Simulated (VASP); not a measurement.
# ErO (Pm-3m) in VASP: notebook

Runs on ErO. Level: PBE. Tasks: relaxation of cell and atoms, single point.

Program: VASP 6.6.1. These are calculated values, not measurements. Logs are shortened: lines on timing, memory, paths and dates and some standing lists are left out, and cuts for length are marked.

**1. The cell of the first run**

The structure is cubic, space group Pm-3m (No. 221). Conventional cell: a = 3.161 Å, b = 3.161 Å, c = 3.161 Å, α = 90.00°, β = 90.00°, γ = 90.00°. Within 3.6 Å of Er (site symmetry m-3m) lie 8 O at 2.74 Å and 6 Er at 3.16 Å. O (site symmetry m-3m) has 8 Er at 2.74 Å and 6 O at 3.16 Å within 3.6 Å.

The cell was generated, and may not be a known phase.

**2. Relaxation of cell and atoms, PBE**

Contents of INCAR:

```
SYSTEM = ErO
PREC = Accurate
ENCUT = 600
EDIFF = 1E-7
ISMEAR = 0
SIGMA = 0.1
LREAL = .FALSE.
LASPH = .TRUE.
NELM = 200
ALGO = Normal
ISIF = 3
LWAVE = .FALSE.
LCHARG = .FALSE.
GGA = PE
IBRION = 2
NSW = 90
EDIFFG = -0.04
GGA_COMPAT = .FALSE.
NELMIN = 4
LMAXMIX = 6
```

Contents of KPOINTS:

```
Automatic mesh
0
G
  6 6 6
  0 0 0
```

Contents of POSCAR:

```
ErO
1.0
    3.1609030600      0.0000000000      0.0000000000
    0.0000000000      3.1609030600      0.0000000000
    0.0000000000      0.0000000000      3.1609030600
Er O
1 1
Direct
    0.5000000000      0.5000000000      0.5000000000
    0.0000000000      0.0000000000      0.0000000000
```

Potentials or basis: VASP PAW PBE potentials, release 64 (Er_3, O), 4f in core.

Started as:

```
> cat potpaw_PBE.64/Er_3/POTCAR potpaw_PBE.64/O/POTCAR > POTCAR
> mpirun -np 1 vasp_std > vasp.out
```

OUTCAR:

```text
SYSTEM = ErO
   PREC = Accurate
   ENCUT = 600
   EDIFF = 1E-7
   ISMEAR = 0
   LREAL = .FALSE.
   LASPH = .TRUE.
   NELM = 200
   ISIF = 3
   GGA = PE
   IBRION = 2
   NSW = 90
   EDIFFG = -0.04
   NELMIN = 4

 ion  position               nearest neighbor table
   1  0.500  0.500  0.500-   2 2.74   2 2.74   2 2.74   2 2.74   2 2.74   2 2.74   2 2.74   2 2.74

   2  0.000  0.000  0.000-   1 2.74   1 2.74   1 2.74   1 2.74   1 2.74   1 2.74   1 2.74   1 2.74

  LATTYP: Found a simple cubic cell.
 ALAT       =     3.1609030600

  Lattice vectors:

 A1 = (   3.1609030600,   0.0000000000,   0.0000000000)
 A2 = (   0.0000000000,   3.1609030600,   0.0000000000)
 A3 = (   0.0000000000,   0.0000000000,   3.1609030600)

Analysis of symmetry for initial positions (statically):
=====================================================================
 Subroutine PRICEL returns:
 Original cell was already a primitive cell.

 Routine SETGRP: Setting up the symmetry group for a
 simple cubic supercell.

 Subroutine GETGRP returns: Found 48 space group operations
 (whereof 48 operations were pure point group operations)
 out of a pool of 48 trial point group operations.

The static configuration has the point symmetry O_h .

Analysis of symmetry for dynamics (positions and initial velocities):
=====================================================================
 Subroutine PRICEL returns:
 Original cell was already a primitive cell.

 Routine SETGRP: Setting up the symmetry group for a
 simple cubic supercell.

 Subroutine GETGRP returns: Found 48 space group operations
 (whereof 48 operations were pure point group operations)
 out of a pool of 48 trial point group operations.

The dynamic configuration has the point symmetry O_h .

 Subroutine INISYM returns: Found 48 space group operations
 (whereof 48 operations are pure point group operations),
 and found     1 'primitive' translations

----------------------------------------------------------------------------------------

                                     Primitive cell

  volume of cell :      31.5816

  direct lattice vectors                    reciprocal lattice vectors
     3.160903060  0.000000000  0.000000000     0.316365286  0.000000000  0.000000000
     0.000000000  3.160903060  0.000000000     0.000000000  0.316365286  0.000000000
     0.000000000  0.000000000  3.160903060     0.000000000  0.000000000  0.316365286

  length of vectors
     3.160903060  3.160903060  3.160903060     0.316365286  0.316365286  0.316365286

  position of ions in fractional coordinates (direct lattice)
[... 70 lines left out ...]
   LSORBIT =      F    spin-orbit coupling
   LASPH  =      T    aspherical Exc in radial PAW
   ENCUT  =  600.0 eV  44.10 Ry    6.64 a.u.   6.31  6.31  6.31*2*pi/ulx,y,z
   NELM   =    200;   NELMIN=  4; NELMDL= -5     # of ELM steps
   EDIFF  = 0.1E-06   stopping-criterion for ELM
   LREAL  =      F    real-space projection
   EDIFFG = -.4E-01   stopping-criterion for IOM
   NSW    =     90    number of steps for IOM
   IBRION =      2    ionic relax: 0-MD 1-quasi-New 2-CG
   NFREE  =      1    steps in history (QN), initial steepest desc. (CG)
   ISIF   =      3    stress and relaxation
   ISYM   =      2    0-nonsym 1-usesym 2-fastsym
   POTIM  = 0.5000    time-step for ionic-motion
   TEBEG  =    0.0;   TEEND  =   0.0 temperature during run
   PSTRESS=    0.0 pullay stress
   NELECT =      15.0000    total number of electrons
   NUPDOWN=      -1.0000    fix difference up-down
   EMIN   =  10.00;   EMAX   =-10.00  energy-range for DOS
   EFERMI =   0.00;   METHOD = LEGACY
   ISMEAR =     0;   SIGMA  =   0.10  broadening in eV -4-tet -1-fermi 0-gaus
   EFERMI_NEDOS =   21; number of points for ismear=-14 and -15
   IALGO  =     38    algorithm
   IMIX   =      4    mixing-type and parameters
     AMIX     =   0.40;   BMIX     =  1.00
     AMIX_MAG =   1.60;   BMIX_MAG =  1.00
  volume/ion in A,a.u.               =      15.79       106.56
  Fermi-wavevector in a.u.,A,eV,Ry     =   1.277303  2.413753 22.197960  1.631504
  Thomas-Fermi vector in A             =   2.409911
   LORBIT       =      0    0 simple, 1 ext, 2 COOP (PROOUT), +10 PAW based schemes
   GGA     = PE    functional components
   LHFCALC =     F    Hartree Fock is set to
   AEXX    =    0.0000 exact exchange contribution
   IVDW    =     0    specifies the selected vdW correction
   LEPSILON=     F    determine dielectric tensor
   LRPA    =     F    only Hartree local field effects (RPA)
 conjugate gradient relaxation of ions
 non-spin polarized calculation
 Gauss-broadening in eV      SIGMA  =   0.10
  energy-cutoff  :      600.00
  volume of cell :       31.58
 maximum number of plane-waves:      1068
 NGX is ok and might be reduce to    28
   NGX = 13   NGY = 13   NGZ = 13

--------------------------------------- Ionic step        1  -------------------------------------------

 number of electron      14.9999998 magnetization

 Free energy of the ion-electron system (eV)
  ---------------------------------------------------
  ext. energy  EPLUGINS =         0.00000000
  ---------------------------------------------------
  free energy    TOTEN  =       -13.22717772 eV

  energy without entropy =      -13.22392468  energy(sigma->0) =      -13.22555120

------------------------ aborting loop because EDIFF is reached ----------------------------------------

  FORCE on cell =-STRESS in cart. coord.  units (eV):
  Direction    XX          YY          ZZ          XY          YZ          ZX
  --------------------------------------------------------------------------------------
  -------------------------------------------------------------------------------------
  Total       -3.6485851     -3.6485851     -3.6485851      0.0000000      0.0000000      0.0000000
  in kB     -185.0979187   -185.0979187   -185.0979187      0.0000000      0.0000000      0.0000000
  external PRESSURE =    -185.0979187 kB  Pullay stress =       0.0000000 kB
[... 59 lines left out ...]
--------------------------------------- Ionic step        3  -------------------------------------------

 number of electron      14.9999996 magnetization

 Free energy of the ion-electron system (eV)
  ---------------------------------------------------
  ext. energy  EPLUGINS =         0.00000000
  ---------------------------------------------------
  free energy    TOTEN  =       -13.69555146 eV

  energy without entropy =      -13.68969926  energy(sigma->0) =      -13.69262536

 E-fermi :   7.2329     XC(G=0): -12.2036

 val. band max:        7.2252660834   @ k =   0.1667   0.1667   0.0000
 cond. band min:       7.3020479622   @ k =   0.1667   0.1667   0.1667
 fundamental gap:      0.0767818788
 Fermi energy:         7.2328771224

 k-point     1 :       0.0000    0.0000    0.0000
  band No.  band energies     occupation
      1     -17.6681      2.00000
      2     -17.6681      2.00000
      3     -17.6681      2.00000
      4     -13.5655      2.00000
      5       2.7029      2.00000
      6       2.7029      2.00000
      7       2.7029      2.00000
      8       4.9279      2.00000
      9       4.9279      2.00000
     10       7.1560      1.72312
     11      13.8933      0.00000
[... 293 lines left out ...]
  FREE ENERGIE OF THE ION-ELECTRON SYSTEM (eV)
  ---------------------------------------------------
  free  energy   TOTEN  =       -13.6955514576 eV

  energy  without entropy=      -13.6896992576  energy(sigma->0) =      -13.69262536

 reached required accuracy - stopping structural energy minimisation
```

OSZICAR:

```text
N       E                     dE             d eps       ncg     rms          rms(c)
DAV:   1     0.474193170910E+02    0.47419E+02   -0.73732E+03   650   0.156E+03
DAV:   2    -0.101129775014E+02   -0.57532E+02   -0.52020E+02   785   0.399E+02
DAV:   3    -0.142980634156E+02   -0.41851E+01   -0.40422E+01   715   0.980E+01
[... 30 lines left out ...]
DAV:   5    -0.136955782244E+02   -0.13775E-03   -0.84155E-04   656   0.370E-01    0.636E-02
DAV:   6    -0.136955503155E+02    0.27909E-04   -0.82198E-05   732   0.164E-01    0.264E-02
DAV:   7    -0.136955513588E+02   -0.10433E-05   -0.71038E-06   702   0.578E-02    0.117E-03
DAV:   8    -0.136955514806E+02   -0.12174E-06   -0.31698E-07   445   0.493E-03    0.791E-04
DAV:   9    -0.136955514576E+02    0.22946E-07   -0.91235E-09   304   0.237E-03
   3 F= -.13695551E+02 E0= -.13692625E+02  d E =-.468374E+00
```

CONTCAR:

```text
ErO
   1.00000000000000
     2.9305481202964079   -0.0000000000000000    0.0000000000000000
     0.0000000000000000    2.9305481202964079    0.0000000000000000
    -0.0000000000000000    0.0000000000000000    2.9305481202964079
  Er              O
     1     1
Direct
     0.5000000000000000    0.5000000000000000    0.5000000000000000
     0.0000000000000000    0.0000000000000000    0.0000000000000000

  0.00000000E+00  0.00000000E+00  0.00000000E+00
  0.00000000E+00  0.00000000E+00  0.00000000E+00
```

It took 21 s on 1 thread of Intel Xeon Platinum 8488C (Sapphire Rapids), shared host; peak memory 0.17 GiB.

What came out:

```
Free energy                           : -13.6956 eV
Relaxed volume                        : 12.58 Å³/atom
Relaxed cell                          : a = 2.931 Å, b = 2.931 Å, c = 2.931 Å, α = 90.00°, β = 90.00°, γ = 90.00°
Space group after relaxing (to 0.1 Å) : Pm-3m (No. 221)
Energy gained by relaxing             : 234.2 meV/atom
Ionic steps                           : 3
Pressure after relaxing               : 0.4 GPa
Band gap on the k mesh                : zero (an odd number of electrons rules out a gap without spin polarisation)
```

Step by step:
```csv
step,energy change (eV),largest force (eV/Å),pressure (GPa),volume (Å³)
1,0.0000,0.0000,-18.51,31.58
2,-0.4385,0.0000,8.14,23.96
3,-0.4684,0.0000,0.37,25.17
```

Final structure:
```
Er O
1.0
     2.93055    0.00000    0.00000
     0.00000    2.93055    0.00000
     0.00000    0.00000    2.93055
Er O
1 1
Direct
  0.50000 0.50000 0.50000
  0.00000 0.00000 0.00000
```

Caveat: the volume moved by over 15 % at a fixed basis, so the end points are rough; spin-orbit coupling is left out, which moves the levels of the heavy elements; the 4f electrons are frozen in the core, so they carry no moment and show no levels; an odd number of electrons without spin polarisation forces a metal; a magnetic or distorted state may lie lower; the run has no spin polarisation. Spin polarisation is off, so any magnetic state and its effect on volume and gap are missing.

**3. Single point, PBE**

This run uses another cell than the first one, of 12.51 Å³/atom.

Contents of INCAR:

```
PREC = Accurate
ENCUT = 600
EDIFF = 1E-6
ISMEAR = 0
SIGMA = 0.1
LREAL = False
LASPH = True
NELM = 200
ALGO = Normal
ISIF = 2
LWAVE = False
LCHARG = False
GGA = PE
NBANDS = 14
GGA_COMPAT = False
LMAXMIX = 6
```

Contents of KPOINTS:

```
Automatic mesh
0
Gamma
  18 18 18
```

Contents of POSCAR:

```
ErO
1.0
    2.9249307279      0.0000000000      0.0000000000
    0.0000000000      2.9249307279      0.0000000000
    0.0000000000      0.0000000000      2.9249307279
Er O
1 1
Direct
    0.5000000000      0.5000000000      0.5000000000
    0.0000000000      0.0000000000      0.0000000000
```

Potentials or basis: VASP PAW PBE potentials, release 64 (Er_3, O), 4f in core.

Started as:

```
> cat potpaw_PBE.64/Er_3/POTCAR potpaw_PBE.64/O/POTCAR > POTCAR
> mpirun -np 1 vasp_std > vasp.out
```

OUTCAR:

```text
PREC = Accurate
   ENCUT = 600
   EDIFF = 1E-6
   ISMEAR = 0
   LREAL = False
   LASPH = True
   NELM = 200
   ISIF = 2
   GGA = PE

 ion  position               nearest neighbor table
   1  0.500  0.500  0.500-   2 2.53   2 2.53   2 2.53   2 2.53   2 2.53   2 2.53   2 2.53   2 2.53

   2  0.000  0.000  0.000-   1 2.53   1 2.53   1 2.53   1 2.53   1 2.53   1 2.53   1 2.53   1 2.53

  LATTYP: Found a simple cubic cell.
 ALAT       =     2.9249307279

  Lattice vectors:

 A1 = (   2.9249307279,   0.0000000000,   0.0000000000)
 A2 = (   0.0000000000,   2.9249307279,   0.0000000000)
 A3 = (   0.0000000000,   0.0000000000,   2.9249307279)

Analysis of symmetry for initial positions (statically):
=====================================================================
 Subroutine PRICEL returns:
 Original cell was already a primitive cell.

 Routine SETGRP: Setting up the symmetry group for a
 simple cubic supercell.

 Subroutine GETGRP returns: Found 48 space group operations
 (whereof 48 operations were pure point group operations)
 out of a pool of 48 trial point group operations.

The static configuration has the point symmetry O_h .

Analysis of symmetry for dynamics (positions and initial velocities):
=====================================================================
 Subroutine PRICEL returns:
 Original cell was already a primitive cell.

 Routine SETGRP: Setting up the symmetry group for a
 simple cubic supercell.

 Subroutine GETGRP returns: Found 48 space group operations
 (whereof 48 operations were pure point group operations)
 out of a pool of 48 trial point group operations.

The dynamic configuration has the point symmetry O_h .

 Subroutine INISYM returns: Found 48 space group operations
 (whereof 48 operations are pure point group operations),
 and found     1 'primitive' translations

----------------------------------------------------------------------------------------

                                     Primitive cell

  volume of cell :      25.0234

[... 118 lines left out ...]
   LRPA    =     F    only Hartree local field effects (RPA)
 non-spin polarized calculation
 Gauss-broadening in eV      SIGMA  =   0.10
  energy-cutoff  :      600.00
  volume of cell :       25.02
 maximum number of plane-waves:       860
 NGX is ok and might be reduce to    24
   NGX = 11   NGY = 11   NGZ = 11

 number of electron      14.9999995 magnetization

 Free energy of the ion-electron system (eV)
  ---------------------------------------------------
  ext. energy  EPLUGINS =         0.00000000
  ---------------------------------------------------
  free energy    TOTEN  =       -13.69847407 eV

  energy without entropy =      -13.69284465  energy(sigma->0) =      -13.69565936

 E-fermi :   7.1019     XC(G=0): -12.2339

 val. band max:        7.0900641612   @ k =   0.3333   0.3333   0.0556
 cond. band min:       7.1039720193   @ k =   0.5000   0.2778   0.0556
 fundamental gap:      0.0139078581
 Fermi energy:         7.1019128796

 k-point     1 :       0.0000    0.0000    0.0000
  band No.  band energies     occupation
      1     -17.5903      2.00000
      2     -17.5903      2.00000
      3     -17.5903      2.00000
      4     -13.5747      2.00000
      5       2.7165      2.00000
      6       2.7165      2.00000
      7       2.7165      2.00000
      8       4.9636      2.00000
      9       4.9636      2.00000
     10       7.2543      0.03114
     11      13.9883      0.00000
     12      13.9883      0.00000
     13      13.9883      0.00000
     14      24.5867      0.00000
[... 377 lines left out ...]
      1     -19.1199      2.00000
      2     -17.6748      2.00000
      3     -17.4324      2.00000
      4     -12.4451      2.00000
      5      -0.3082      2.00000
      6       1.9668      2.00000
      7       2.2061      2.00000
      8       6.2365      2.00000
      9       9.4849      0.00000
     10      10.9455      0.00000
     11      12.6568      0.00000
     12      13.2804      0.00000
     13      14.0654      0.00000
     14      18.6889      0.00000

 [... further k-points ...]

------------------------ aborting loop because EDIFF is reached ----------------------------------------

  FORCE on cell =-STRESS in cart. coord.  units (eV):
  Direction    XX          YY          ZZ          XY          YZ          ZX
  --------------------------------------------------------------------------------------
  -------------------------------------------------------------------------------------
  Total        0.0860763      0.0860763      0.0860763     -0.0000000     -0.0000000     -0.0000000
  in kB        5.5112170      5.5112170      5.5112170     -0.0000000     -0.0000000     -0.0000000
  external PRESSURE =       5.5112170 kB  Pullay stress =       0.0000000 kB

 VOLUME and BASIS-vectors are now :
 -----------------------------------------------------------------------------
  energy-cutoff  :      600.00
  volume of cell :       25.02
      direct lattice vectors                 reciprocal lattice vectors
     2.924930728  0.000000000  0.000000000     0.341888439  0.000000000  0.000000000
     0.000000000  2.924930728  0.000000000     0.000000000  0.341888439  0.000000000
     0.000000000  0.000000000  2.924930728     0.000000000  0.000000000  0.341888439

 POSITION                                       TOTAL-FORCE (eV/Angst)
 -----------------------------------------------------------------------------------
      1.46247      1.46247      1.46247         0.000000      0.000000      0.000000
      0.00000      0.00000      0.00000         0.000000      0.000000      0.000000
 -----------------------------------------------------------------------------------
    total drift:                                0.000000      0.000000     -0.000000

  FREE ENERGIE OF THE ION-ELECTRON SYSTEM (eV)
  ---------------------------------------------------
  free  energy   TOTEN  =       -13.6984740652 eV

  energy  without entropy=      -13.6928446491  energy(sigma->0) =      -13.69565936
```

OSZICAR:

```text
N       E                     dE             d eps       ncg     rms          rms(c)
DAV:   1     0.492055960751E+02    0.49206E+02   -0.70752E+03  8562   0.128E+03
DAV:   2    -0.121771397308E+02   -0.61383E+02   -0.54884E+02 10152   0.376E+02
DAV:   3    -0.144766491407E+02   -0.22995E+01   -0.22764E+01  8682   0.587E+01
DAV:   4    -0.144830320537E+02   -0.63829E-02   -0.63712E-02  8954   0.219E+00
DAV:   5    -0.144830813430E+02   -0.49289E-04   -0.49289E-04  8222   0.171E-01    0.188E+01
DAV:   6    -0.136988999800E+02    0.78418E+00   -0.29509E+00  9532   0.205E+01    0.159E+01
DAV:   7    -0.136774919218E+02    0.21408E-01   -0.17165E-01  9244   0.408E+00    0.964E+00
DAV:   8    -0.136990656024E+02   -0.21574E-01   -0.35088E-02  9852   0.357E+00    0.790E-01
DAV:   9    -0.136984231128E+02    0.64249E-03   -0.23754E-03  9448   0.479E-01    0.287E-01
DAV:  10    -0.136984733570E+02   -0.50244E-04   -0.19153E-04  9868   0.190E-01    0.148E-02
DAV:  11    -0.136984740730E+02   -0.71598E-06   -0.21253E-05  8308   0.558E-02    0.238E-02
DAV:  12    -0.136984740652E+02    0.78096E-08   -0.25131E-06  7332   0.180E-02
   1 F= -.13698474E+02 E0= -.13695659E+02  d E =-.562942E-02
```

Wall time 31 s (1 thread of Intel Xeon Platinum 8488C (Sapphire Rapids), shared host); peak memory 0.22 GiB.

What came out:

```yaml
Free_energy: -13.6985 eV
Pressure: 0.6 GPa
Band_gap_on_the_k_mesh: zero (an odd number of electrons rules out a gap without spin polarisation)
```

Caveat: spin-orbit coupling is left out, which moves the levels of the heavy elements; the 4f electrons are frozen in the core, so they carry no moment and show no levels; an odd number of electrons without spin polarisation forces a metal; a magnetic or distorted state may lie lower; the run has no spin polarisation.

[end of part 1 of 2]

The gap in the log of VASP goes by the Fermi energy; the results here count the filled bands.